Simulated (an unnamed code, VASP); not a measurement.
**TaC in two plane-wave programs**

Aim: how closely do two programs agree when they are given the same cell, functional and k mesh? The cell is taken from a series of runs on this material, whose earlier steps may have relaxed, scaled, displaced or heated it; both programs get it as it stands.

Method: plane waves, with VASP 6.6.1 beside it; LDA, in the unnamed code.

**1. Starting point**

It takes space group R-3m (No. 166, trigonal). Conventional cell: a = 2.996 Å, b = 2.996 Å, c = 7.884 Å, α = 90.00°, β = 90.00°, γ = 120.00°. Nearest to C lie 6 Ta at 2.17 Å. Ta has 6 C at 2.17 Å nearest. Farther neighbours are not listed.

**2. The unnamed code: zone-centre phonons, LDA**

The unnamed code runs on its PAW soft_1 files.

Second derivatives magnify differences that forces hide, and they need a tight electronic threshold.

input.yaml reads:

```yaml
crystal:
  lattice:
    - [0.1048946052, 2.2235036081, 2.2235036081]
    - [2.2235036081, 0.1048946052, 2.2235036081]
    - [2.2235036081, 2.2235036081, 0.1048946052]
  atoms:
    - { symbol: C, position: [0.5, 0.5, 0.5] }
    - { symbol: Ta, position: [0.0, 0.0, 0.0] }
kpoints:
  mp_grid: { grid: [16, 16, 16] }
hamiltonian:
  xc: lda
  pseudopotentials: { kind: paw, paw: { folder: soft_1 }, xc_functional: pbe }
scf:
  occupations: { method: methfessel_paxton, width: 0.2 }
output:
  eigenvalues: true
phonons:
  method: dfpt
```

Started as:

```console
$ dft run input.yaml --threads 4 --pin off --max-ram 10240MiB --backend cpu --events-out ev --progress --plain --runs-dir out
```

Numbers of over 12 decimals in the logs are rounded to 6 here.

Log:

```text
Engine: dft, x86_64-unknown-linux-gnu
Pseudopotentials: kind: paw
Pseudopotential: C, paw, valence charge 4, recommended cutoff 420 eV (normal), soft_1/C.paw
Pseudopotential: Ta, paw, valence charge 13, recommended cutoff 420 eV (normal), soft_1/Ta.paw
Functional definition: SPW92
  exchange = slater_x
  correlation = pw_c
Crystal: 2 atoms, lattice volume = 20.431 Å³
Basis set: ecut = 420 eV, 399 PW (Γ), exchange–correlation on 48×48×48 points (8 copies of the dense FFT grid, shifted against one another)
Bands: 13, of which v1, the nominal top of the filled ones, is band 9 counted from 1 (8 counted from 0)
Symmetry: 12 space group operations
k-points: 1098 of 4096 (irreducible under 2 space group operations, time reversal used)
Non-local potential: C, projectors of the file, l = 0: 2, l = 1: 2, l = 2: 1
Non-local potential: Ta, projectors of the file, l = 0: 3, l = 1: 2, l = 2: 2, l = 3: 1
PAW form: soft (Blöchl's): semilocal exchange-correlation on the pseudo side does not see the compensation charge
PAW frozen core: C, regenerated for the run's functional, and the local potential with it (the file was generated under x = pbe(κ = 0.804, μ = 0.219515), c = pbe(β = 0.066725))
PAW frozen core: Ta, regenerated for the run's functional, and the local potential with it (the file was generated under x = pbe(κ = 0.804, μ = 0.219515), c = pbe(β = 0.066725))
PAW one-centre angular grid: C, 110 points (default); XC on 64 Gauss nodes
PAW one-centre angular grid: Ta, 590 points (default); XC on 64 Gauss nodes
Initial density: superposition of atomic densities (chi_scale 0.1, normalization cell, long waves kept (reshape's long-wave potential 0.00 eV rms))
Initial wavefunctions: pseudopotential atomic-orbital guess
Functional: x = slater, c = lda
SCF iter   1: F=—  HF=-9928.532005 eV  |F-HF|=—  |Δ(HF+E_count)|=         —  Δρ=1.16e-1  dr2=3.63e0  ethr=3.10e-3  ⟨swp⟩=5.0  Hψ=69591  notcnv=0
preconditioner: auto → none  [metal: Δε(μ)=0.011 eV  Ē_g=11.662 eV  σ=0.200 eV  W_gap=0.05  n_scr=8 (ndim 8)  ℏωp=24.6 eV  f_vac=0.000  D(μ)=0.59/eV (n_scr^D=0)  sad-step TF]
SCF iter   2: F=—  HF=-9928.034670 eV  |F-HF|=—  |Δ(HF+E_count)|=   4.97e-1  S|Δr|=    0.00e0  Δρ=7.87e-2  dr2=1.71e0  ethr=3.10e-3  ⟨swp⟩=5.0  Hψ=109516  notcnv=0  defer=2
automatic band count: the SCF goes on with 17 bands, as 13 were too few: they end inside the smearing window of the response
SCF iter   3: F=—  HF=-9927.572193 eV  |F-HF|=—  |Δ(HF+E_count)|=   4.62e-1  S|Δr|=    0.00e0  Δρ=4.16e-3  dr2=1.33e-3  ethr=3.10e-3  ⟨swp⟩=2.0  Hψ=33415  notcnv=0  defer=3259
SCF iter   4: F=—  HF=-9927.572844 eV  |F-HF|=—  |Δ(HF+E_count)|=   6.51e-4  S|Δr|=    0.00e0  Δρ=8.34e-4  dr2=1.00e-4  ethr=7.85e-6  ⟨swp⟩=2.0  Hψ=24950  notcnv=0  defer=3257
SCF iter   5: F=—  HF=-9927.572863 eV  |F-HF|=—  |Δ(HF+E_count)|=   1.91e-5  S|Δr|=    0.00e0  Δρ=8.25e-5  dr2=3.74e-7  ethr=5.88e-7  ⟨swp⟩=2.7  Hψ=24560  notcnv=0  defer=3257
SCF iter   6: F=—  HF=-9927.572863 eV  |F-HF|=—  |Δ(HF+E_count)|=   5.88e-7  S|Δr|=    0.00e0  Δρ=5.77e-6  dr2=2.85e-9  ethr=2.20e-9  ⟨swp⟩=2.4  Hψ=24988  notcnv=0  defer=3257
SCF iter   7: F=—  HF=-9927.572863 eV  |F-HF|=—  |Δ(HF+E_count)|=  1.56e-10  S|Δr|=    0.00e0  Δρ=9.53e-7  dr2=1.29e-10  ethr=1.68e-11  ⟨swp⟩=2.8  Hψ=24859  notcnv=0  defer=3257
SCF iter   8: F=-9927.572863 eV  HF=-9927.572863 eV  |F-HF|=1.82e-12  |Δ(HF+E_count)|=  3.27e-11  S|Δr|=    0.00e0  Δρ=1.17e-7  dr2=1.14e-12  ethr=1.00e-12  ⟨swp⟩=10.5  Hψ=88163  notcnv=0
SCF 1 converged in 8 iterations: F = -9927.572863 eV  dr2 = 1.14e-12
  greatest PAW one-centre occupation: 0.999 electrons in one spin orbital (limit 2), on the Ta atom at site 1 (counted from 0), in its partial waves of l = 0
DFPT response loops at Γ: preconditioner auto → Kerker (q_TF=auto, 2.646 Å⁻¹) (partly filled bands, converged f_vac=0.000); β = 1.00, the filter's whole step (`scf.mixing.beta` (0.50) is not read by the response loops under this deck's `scf.mixing.preconditioner`; to damp them name `kerker` or `kerker_dos`, under which they read `scf.mixing.beta`, and type it under 1.00, their step now; both keys bind the ground state too); Broyden in place of MSR1
SCF converged after 8 iterations
Stability not checked: this state was not tested for a lower state beside it, because cold or Methfessel-Paxton smearing, or corrected tetrahedra, fill the levels in a way that the test cannot read (fill_not_monotonic; see scf.lower_state_search)
Free energy (F): -9927.572863 eV
Harris-Foulkes:  -9927.572863 eV  (|F-HF|=1.82e-12)
Internal energy: -9927.572233 eV  (E = F + TS)
E sigma→0 (E₀):  -9927.572705 eV
Entropy (-TS):   -0.000630 eV (-0.315 meV/atom)
Fermi energy:    21.253689 eV
Step filling:    the computed levels leave a gap of 0.0000 eV = 0.0 smearing widths at the electron count; against every level under it full and every level over it empty, smearing changes F+E_penalty+E_count by +0.254 meV and its σ→0 estimate by +0.412 meV
--- Per-component energies (eV) ---
  E_band       = -42.452856
  E_kinetic    = 487.219738
  E_local      = -503.498821  (includes V_loc(G=0)·N_el)
  E_nonlocal   = 19.262593
  E_hartree    = 183.718394
  E_xc         = -368.725637
  E_vxc        = -296.311214  (∫ρ·V_xc dr)
  E_paw        = -8150.690804  (= ΣΔE_a)
  E_vpaw       = -116.562058  (= ΣTr[D̂ρ^β])
  E_aug_tail   = 0.000106  (compensation charges beyond the density's cutoff)
  E_ewald      = -1595.179631
  E_core_change = 0.321830  (= ΣΔE_core)
  E_smearing   = -0.000630  (= −TS)
  E_closure    = 0.000000  (closes the sum)
  Σ components = -9927.572863   (vs F -9927.572863, Δ=0.00e0)
--- Band table (eV; the first three rows and the last of 1098) ---
  k-point 0: bands = [... 5 lower, 19.0071, 20.1203, 20.1203, 20.4198, 21.0305, 21.0305, 22.1367, 22.1367, ... 4 higher]
  k-point 1: bands = [... 5 lower, 18.9027, 19.3927, 19.9717, 20.1014, 20.4674, 21.2962, 22.9998, 23.0979, ... 4 higher]
  k-point 2: bands = [... 5 lower, 18.2035, 18.3431, 18.9902, 20.0172, 20.7219, 21.6888, 24.4743, 24.5614, ... 4 higher]
  k-point 1097: bands = [... 5 lower, 11.9871, 15.9253, 15.9253, 23.9510, 23.9510, 24.9261, 27.4890, 31.6240, ... 4 higher]
--- Phonons (Γ-DFPT): 2 representative perturbations + reference, on 1098 of 4096 k-points (Σ response iterations 6) ---
  k mesh reduced under 2 symmetry operations, with k and −k counted as one. Each operation leaves every solved perturbation unchanged. A smaller set is not used because it would not reduce the number of displacements times k-points to solve
  ASR residual: 4.907e-5 → 0.000e0 eV/Å²; symmetrization residual: 8.569e-7 eV/Å²
  ASR residual per site (eV/Å²): 4.91e-5 2.86e-5
  Γ frequencies (cm⁻¹): 0.00 0.00 0.00 617.95 627.31 627.31
  non-analytic LO–TO correction: not included (Born effective charges unavailable; polar crystals: no LO–TO splitting at Γ)
```

Wall time 24 s (4 threads of Intel Xeon at 2.70GHz, shared host); peak memory 1.2 GiB.

**3. VASP: zone-centre phonons, LDA**

The same cell, functional (in two slightly different forms), mesh and smearing now go to VASP, with its own data sets.

Lines of VASP's logs that name or quote its potential files are left out.

INCAR reads:

```
SYSTEM = TaC
PREC = Accurate
ENCUT = 600
EDIFF = 1E-08
NELM = 120
ISMEAR = 1
SIGMA = 0.2
LREAL = .FALSE.
ALGO = Normal
GGA = CA
NBANDS = 13
LASPH = .TRUE.
LORBIT = 11
LWAVE = .FALSE.
LCHARG = .FALSE.
ISIF = 2
IBRION = 8
GGA_COMPAT = .FALSE.
KPAR = 2
```

POSCAR reads:

```
TaC
1.0
    0.1048946052      2.2235036081      2.2235036081
    2.2235036081      0.1048946052      2.2235036081
    2.2235036081      2.2235036081      0.1048946052
C Ta
1 1
Direct
    0.5000000000      0.5000000000      0.5000000000
    0.0000000000      0.0000000000      0.0000000000
```

KPOINTS reads:

```
Automatic mesh
0
Gamma
16 16 16
0 0 0
```

PAW data sets: C and Ta_pv (LDA family, release 64).

Started as:

```console
$ mpirun -np 2 vasp_std
```

Log:

```text
[banner, memory and clock lines left out]
running    2 mpi-ranks, on    1 nodes
 distrk:  each k-point on    1 cores,    2 groups
 distr:  one band on    1 cores,    1 groups

 POSCAR found type information on POSCAR C Ta
 POSCAR found :  2 types and       2 ions
 LDA part: xc-table for (Slater(with rela. corr.)+CA(PZ))
 , standard interpolation
 POSCAR, INCAR and KPOINTS ok, starting setup
 FFT: planning ... GRIDC
 FFT: planning ... GRID_SOFT
 FFT: planning ... GRID
 WAVECAR not read
 entering main loop
       N       E                     dE             d eps       ncg     rms          rms(c)
DAV:   1     0.869733377064E+02    0.86973E+02   -0.87286E+03 10858   0.128E+03
DAV:   2    -0.246088002488E+02   -0.11158E+03   -0.10636E+03 12699   0.321E+02
DAV:   3    -0.275921767735E+02   -0.29834E+01   -0.29459E+01 13504   0.467E+01
DAV:   4    -0.276147928612E+02   -0.22616E-01   -0.22598E-01 11917   0.427E+00
DAV:   5    -0.276149495066E+02   -0.15665E-03   -0.15664E-03 13398   0.323E-01    0.282E+01
DAV:   6    -0.241921706215E+02    0.34228E+01   -0.89429E+00 12686   0.274E+01    0.107E+01
DAV:   7    -0.241550184122E+02    0.37152E-01   -0.46610E-01 12787   0.532E+00    0.672E+00
DAV:   8    -0.241234001556E+02    0.31618E-01   -0.85564E-02 12867   0.207E+00    0.106E+00
DAV:   9    -0.241189200517E+02    0.44801E-02   -0.11490E-02 12762   0.686E-01    0.106E-01
DAV:  10    -0.241189121514E+02    0.79003E-05   -0.59900E-04 13179   0.299E-01    0.423E-02
DAV:  11    -0.241188699874E+02    0.42164E-04   -0.77324E-05 13055   0.766E-02    0.813E-03
DAV:  12    -0.241188703617E+02   -0.37437E-06   -0.87136E-06 12827   0.260E-02    0.489E-03
DAV:  13    -0.241188702006E+02    0.16113E-06   -0.22488E-07 13428   0.418E-03    0.297E-03
DAV:  14    -0.241188701754E+02    0.25211E-07   -0.75289E-08 13027   0.213E-03    0.203E-04
DAV:  15    -0.241188701758E+02   -0.39245E-09   -0.14318E-09  7026   0.371E-04
   1 F= -.24118870E+02 E0= -.24118591E+02  d E =-.838002E-03
 Linear response reoptimize wavefunctions to high precision
DAV:   1    -0.241188701758E+02   -0.17963E-10   -0.16316E-10  7836   0.113E-04
 Linear response DOF=           2
 Linear response progress:
  Degree of freedom:   1/  2
       N       E                     dE             d eps       ncg     rms          rms(c)
RMM:   1    -0.126911351811E+00   -0.12691E+00    0.17135E-02 63126   0.225E+00
RMM:   2    -0.120977077349E+00    0.59343E-02   -0.36688E-03 49534   0.427E-01    0.171E-01
RMM:   3    -0.121199169176E+00   -0.22209E-03   -0.10445E-03 43938   0.203E-01    0.789E-02
RMM:   4    -0.122122369256E+00   -0.92320E-03   -0.54806E-04 46263   0.141E-01    0.165E-02
RMM:   5    -0.122155893819E+00   -0.33525E-04   -0.21531E-05 51750   0.358E-02    0.389E-03
RMM:   6    -0.122171423344E+00   -0.15530E-04   -0.18289E-06 53821   0.816E-03    0.133E-03
RMM:   7    -0.122161641603E+00    0.97817E-05   -0.18187E-07 53507   0.231E-03    0.234E-04
RMM:   8    -0.122164009407E+00   -0.23678E-05   -0.29991E-08 55008   0.787E-04    0.109E-04
RMM:   9    -0.122162953577E+00    0.10558E-05   -0.26750E-08 54037   0.296E-04    0.153E-05
RMM:  10    -0.122162885039E+00    0.68538E-07   -0.17664E-08 59933   0.105E-04    0.710E-06
RMM:  11    -0.122162961035E+00   -0.75996E-07   -0.80831E-09 55887   0.458E-05    0.310E-06
RMM:  12    -0.122162980137E+00   -0.19102E-07    0.12177E-09 56662   0.264E-05    0.868E-07
RMM:  13    -0.122162973055E+00    0.70822E-08   -0.98010E-10 45408   0.189E-05    0.594E-07
 first order change of Fermi-energy   0.31947E-05
 force on displaced ion       1 direction 1 : -16.237   0.145   0.145
 Linear response progress:
  Degree of freedom:   2/  2
       N       E                     dE             d eps       ncg     rms          rms(c)
RMM:   1    -0.136785724499E+00   -0.13679E+00    0.10810E+01 29151   0.258E+01
RMM:   2    -0.166592434355E+00   -0.29807E-01   -0.28270E-02 45958   0.157E+00    0.123E-01
RMM:   3    -0.165619845571E+00    0.97259E-03   -0.15199E-03 53257   0.268E-01    0.602E-02
RMM:   4    -0.164929352654E+00    0.69049E-03   -0.23514E-04 57885   0.112E-01    0.211E-02
RMM:   5    -0.164728233615E+00    0.20112E-03   -0.24537E-05 58699   0.284E-02    0.418E-03
RMM:   6    -0.164721476712E+00    0.67569E-05   -0.38624E-06 57367   0.945E-03    0.104E-03
RMM:   7    -0.164718586116E+00    0.28906E-05   -0.21342E-06 60291   0.309E-03    0.366E-04
RMM:   8    -0.164719889842E+00   -0.13037E-05   -0.13780E-07 60303   0.128E-03    0.111E-04
RMM:   9    -0.164720994225E+00   -0.11044E-05   -0.15066E-07 57409   0.597E-04    0.380E-05
RMM:  10    -0.164721347982E+00   -0.35376E-06   -0.52621E-08 59420   0.322E-04    0.178E-05
RMM:  11    -0.164721578840E+00   -0.23086E-06   -0.17333E-08 59591   0.184E-04    0.520E-06
RMM:  12    -0.164721538664E+00    0.40177E-07   -0.12734E-08 58588   0.111E-04    0.189E-06
RMM:  13    -0.164721534208E+00    0.44555E-08   -0.74983E-09 60061   0.713E-05    0.306E-06
 first order change of Fermi-energy   0.21128E-03
 force on displaced ion       2 direction 1 : -16.238   0.144   0.144
 Linear response finished
```

Hardware: 2 MPI ranks of Intel Xeon Platinum 8375C at 2.90GHz (Ice Lake), shared host.

From OUTCAR (step 3):

```text
ion  position               nearest neighbor table
   1  0.500  0.500  0.500-   2 2.17   2 2.17   2 2.17   2 2.17   2 2.17   2 2.17
   2  0.000  0.000  0.000-   1 2.17   1 2.17   1 2.17   1 2.17   1 2.17   1 2.17

  LATTYP: Found a trigonal (rhomboedric) cell.
 ALAT       =     3.1462580105
 COS(alpha) =     0.5465671730

 Subroutine GETGRP returns: Found 12 space group operations
 (whereof 12 operations were pure point group operations)

The static configuration has the point symmetry D_3d.

 Found    417 irreducible k-points:

   k-points           NKPTS =    417   k-points in BZ     NKDIM =    417   number of bands    NBANDS=     13

   dimension x,y,z NGX =    28 NGY =   28 NGZ =   28
   dimension x,y,z NGXF=    56 NGYF=   56 NGZF=   56

   ENCUT  =  600.0 eV  44.10 Ry    6.64 a.u.   6.28  6.28  6.28*2*pi/ulx,y,z

   NELECT =      15.0000    total number of electrons

 k-points in reciprocal lattice and weights: Automatic mesh
   0.00000000  0.00000000  0.00000000       0.000
   0.06250000  0.00000000  0.00000000       0.001
   0.12500000  0.00000000  0.00000000       0.001
   0.18750000  0.00000000  0.00000000       0.001
   0.25000000  0.00000000  0.00000000       0.001
   0.31250000 -0.00000000 -0.00000000       0.001
   0.37500000  0.00000000  0.00000000       0.001
   0.43750000  0.00000000  0.00000000       0.001
   0.50000000  0.00000000  0.00000000       0.001
[...]
-0.43750000  0.50000000  0.43750000       0.001
   0.50000000  0.50000000  0.50000000       0.000

 average (electrostatic) potential at core
       1 -50.0486       2 -34.5209

  Total        2.9034881      2.9034881      2.9034881     -1.3174435     -1.3174435     -1.3174435
  in kB      227.6858923    227.6858923    227.6858923   -103.3113577   -103.3113577   -103.3113577
  external PRESSURE =     227.6858923 kB  Pullay stress =       0.0000000 kB

  energy-cutoff  :      600.00
  volume of cell :       20.43
      direct lattice vectors                 reciprocal lattice vectors
     0.104894605  2.223503608  2.223503608    -0.241442410  0.230565402  0.230565402
     2.223503608  0.104894605  2.223503608     0.230565402 -0.241442410  0.230565402
     2.223503608  2.223503608  0.104894605     0.230565402  0.230565402 -0.241442410

 POSITION                                       TOTAL-FORCE (eV/Angst)
 -----------------------------------------------------------------------------------
      2.27595      2.27595      2.27595         0.000000     -0.000000     -0.000000
      0.00000      0.00000      0.00000        -0.000000      0.000000      0.000000
 -----------------------------------------------------------------------------------
    total drift:                                0.000000      0.000000      0.000000

 Eigenvectors and eigenvalues of the dynamical matrix
 ----------------------------------------------------

   1 f  =   18.854149 THz   118.464110 2PiTHz  628.906704 cm-1    77.974458 meV
             X         Y         Z           dx          dy          dz
      2.275951  2.275951  2.275951    -0.395339   -0.395339    0.790677
      0.000000  0.000000  0.000000     0.101853    0.101853   -0.203707

   2 f  =   18.854149 THz   118.464110 2PiTHz  628.906704 cm-1    77.974458 meV
             X         Y         Z           dx          dy          dz
      2.275951  2.275951  2.275951     0.684746   -0.684746    0.000000
      0.000000  0.000000  0.000000    -0.176415    0.176415    0.000000

   3 f  =   18.602007 THz   116.879855 2PiTHz  620.496154 cm-1    76.931684 meV
             X         Y         Z           dx          dy          dz
      2.275951  2.275951  2.275951    -0.559091   -0.559091   -0.559091
      0.000000  0.000000  0.000000     0.144051    0.144051    0.144051

   4 f/i=    0.000064 THz     0.000401 2PiTHz    0.002130 cm-1     0.000264 meV
             X         Y         Z           dx          dy          dz
      2.275951  2.275951  2.275951     0.154083    0.038353   -0.192437
      0.000000  0.000000  0.000000     0.598066    0.148866   -0.746934

   5 f/i=    0.000064 THz     0.000401 2PiTHz    0.002130 cm-1     0.000264 meV
             X         Y         Z           dx          dy          dz
      2.275951  2.275951  2.275951    -0.133247    0.200064   -0.066817
      0.000000  0.000000  0.000000    -0.517191    0.776536   -0.259347

   6 f/i=    0.000227 THz     0.001428 2PiTHz    0.007581 cm-1     0.000940 meV
             X         Y         Z           dx          dy          dz
      2.275951  2.275951  2.275951    -0.144051   -0.144051   -0.144051
      0.000000  0.000000  0.000000    -0.559091   -0.559092   -0.559090

 ELASTIC MODULI CONTR FROM IONIC RELAXATION (kBar)
 Direction    XX          YY          ZZ          XY          YZ          ZX
 --------------------------------------------------------------------------------
 XX           0.0000      0.0000      0.0000      0.0000      0.0000      0.0000
 YY           0.0000      0.0000      0.0000      0.0000      0.0000      0.0000
 ZZ           0.0000      0.0000      0.0000      0.0000      0.0000      0.0000
 XY           0.0000      0.0000      0.0000      0.0000      0.0000      0.0000
 YZ           0.0000      0.0000      0.0000      0.0000      0.0000      0.0000
 ZX           0.0000      0.0000      0.0000      0.0000      0.0000      0.0000
 --------------------------------------------------------------------------------
```

**4. Comparison**

Known differences besides the potentials themselves: the two LDA forms differ slightly; the data sets hold 17 valence electrons in the unnamed code (on its PAW soft_1 files) and 15 in VASP; the cutoff is 420 eV in the unnamed code and 600 eV in VASP; VASP's log shows a relativistic correction to its local exchange, the unnamed code's none. Total energies have different zeros and are not compared.

Compared:

```
                  quantity  unnamed  VASP  difference
     optical mode 1 (cm⁻¹)   618.0  620.5     -0.41 %
optical mode 2 to 3 (cm⁻¹)   627.3  628.9     -0.25 %
```

Modes are paired by rising frequency, not by their patterns, so a pair may set unlike modes beside each other; they are those without the splitting of longitudinal modes.

**5. Results**

```
r.m.s. difference of the optical zone-centre modes, each program's sorted by frequency (zone-centre phonons, LDA) : 2.0 cm⁻¹
```

The r.m.s. difference of the optical zone-centre modes, each program's sorted by frequency is 2.0 cm⁻¹ (zone-centre phonons, LDA). The data sets hold unlike numbers of valence electrons (17 in the unnamed code and 15 in VASP), so part of the differences may come from the potentials. How closely two codes agree says nothing of how well the functional describes the real material.

[Lines on the potential files, build, host, timing and source positions are cut from VASP's logs without a mark.]

[Logs are printed without paths, hosts, clocks, repeated set-up lines and the standing remarks that a program may print on its own settings, such as how far it seeks lower states.]

[Hosts, paths, dates, database ids (printed as entryN), source tags and the programs' standing remarks are cut or masked in the printed files.]

[VASP runs that did not converge can be left out without a line of their own.]
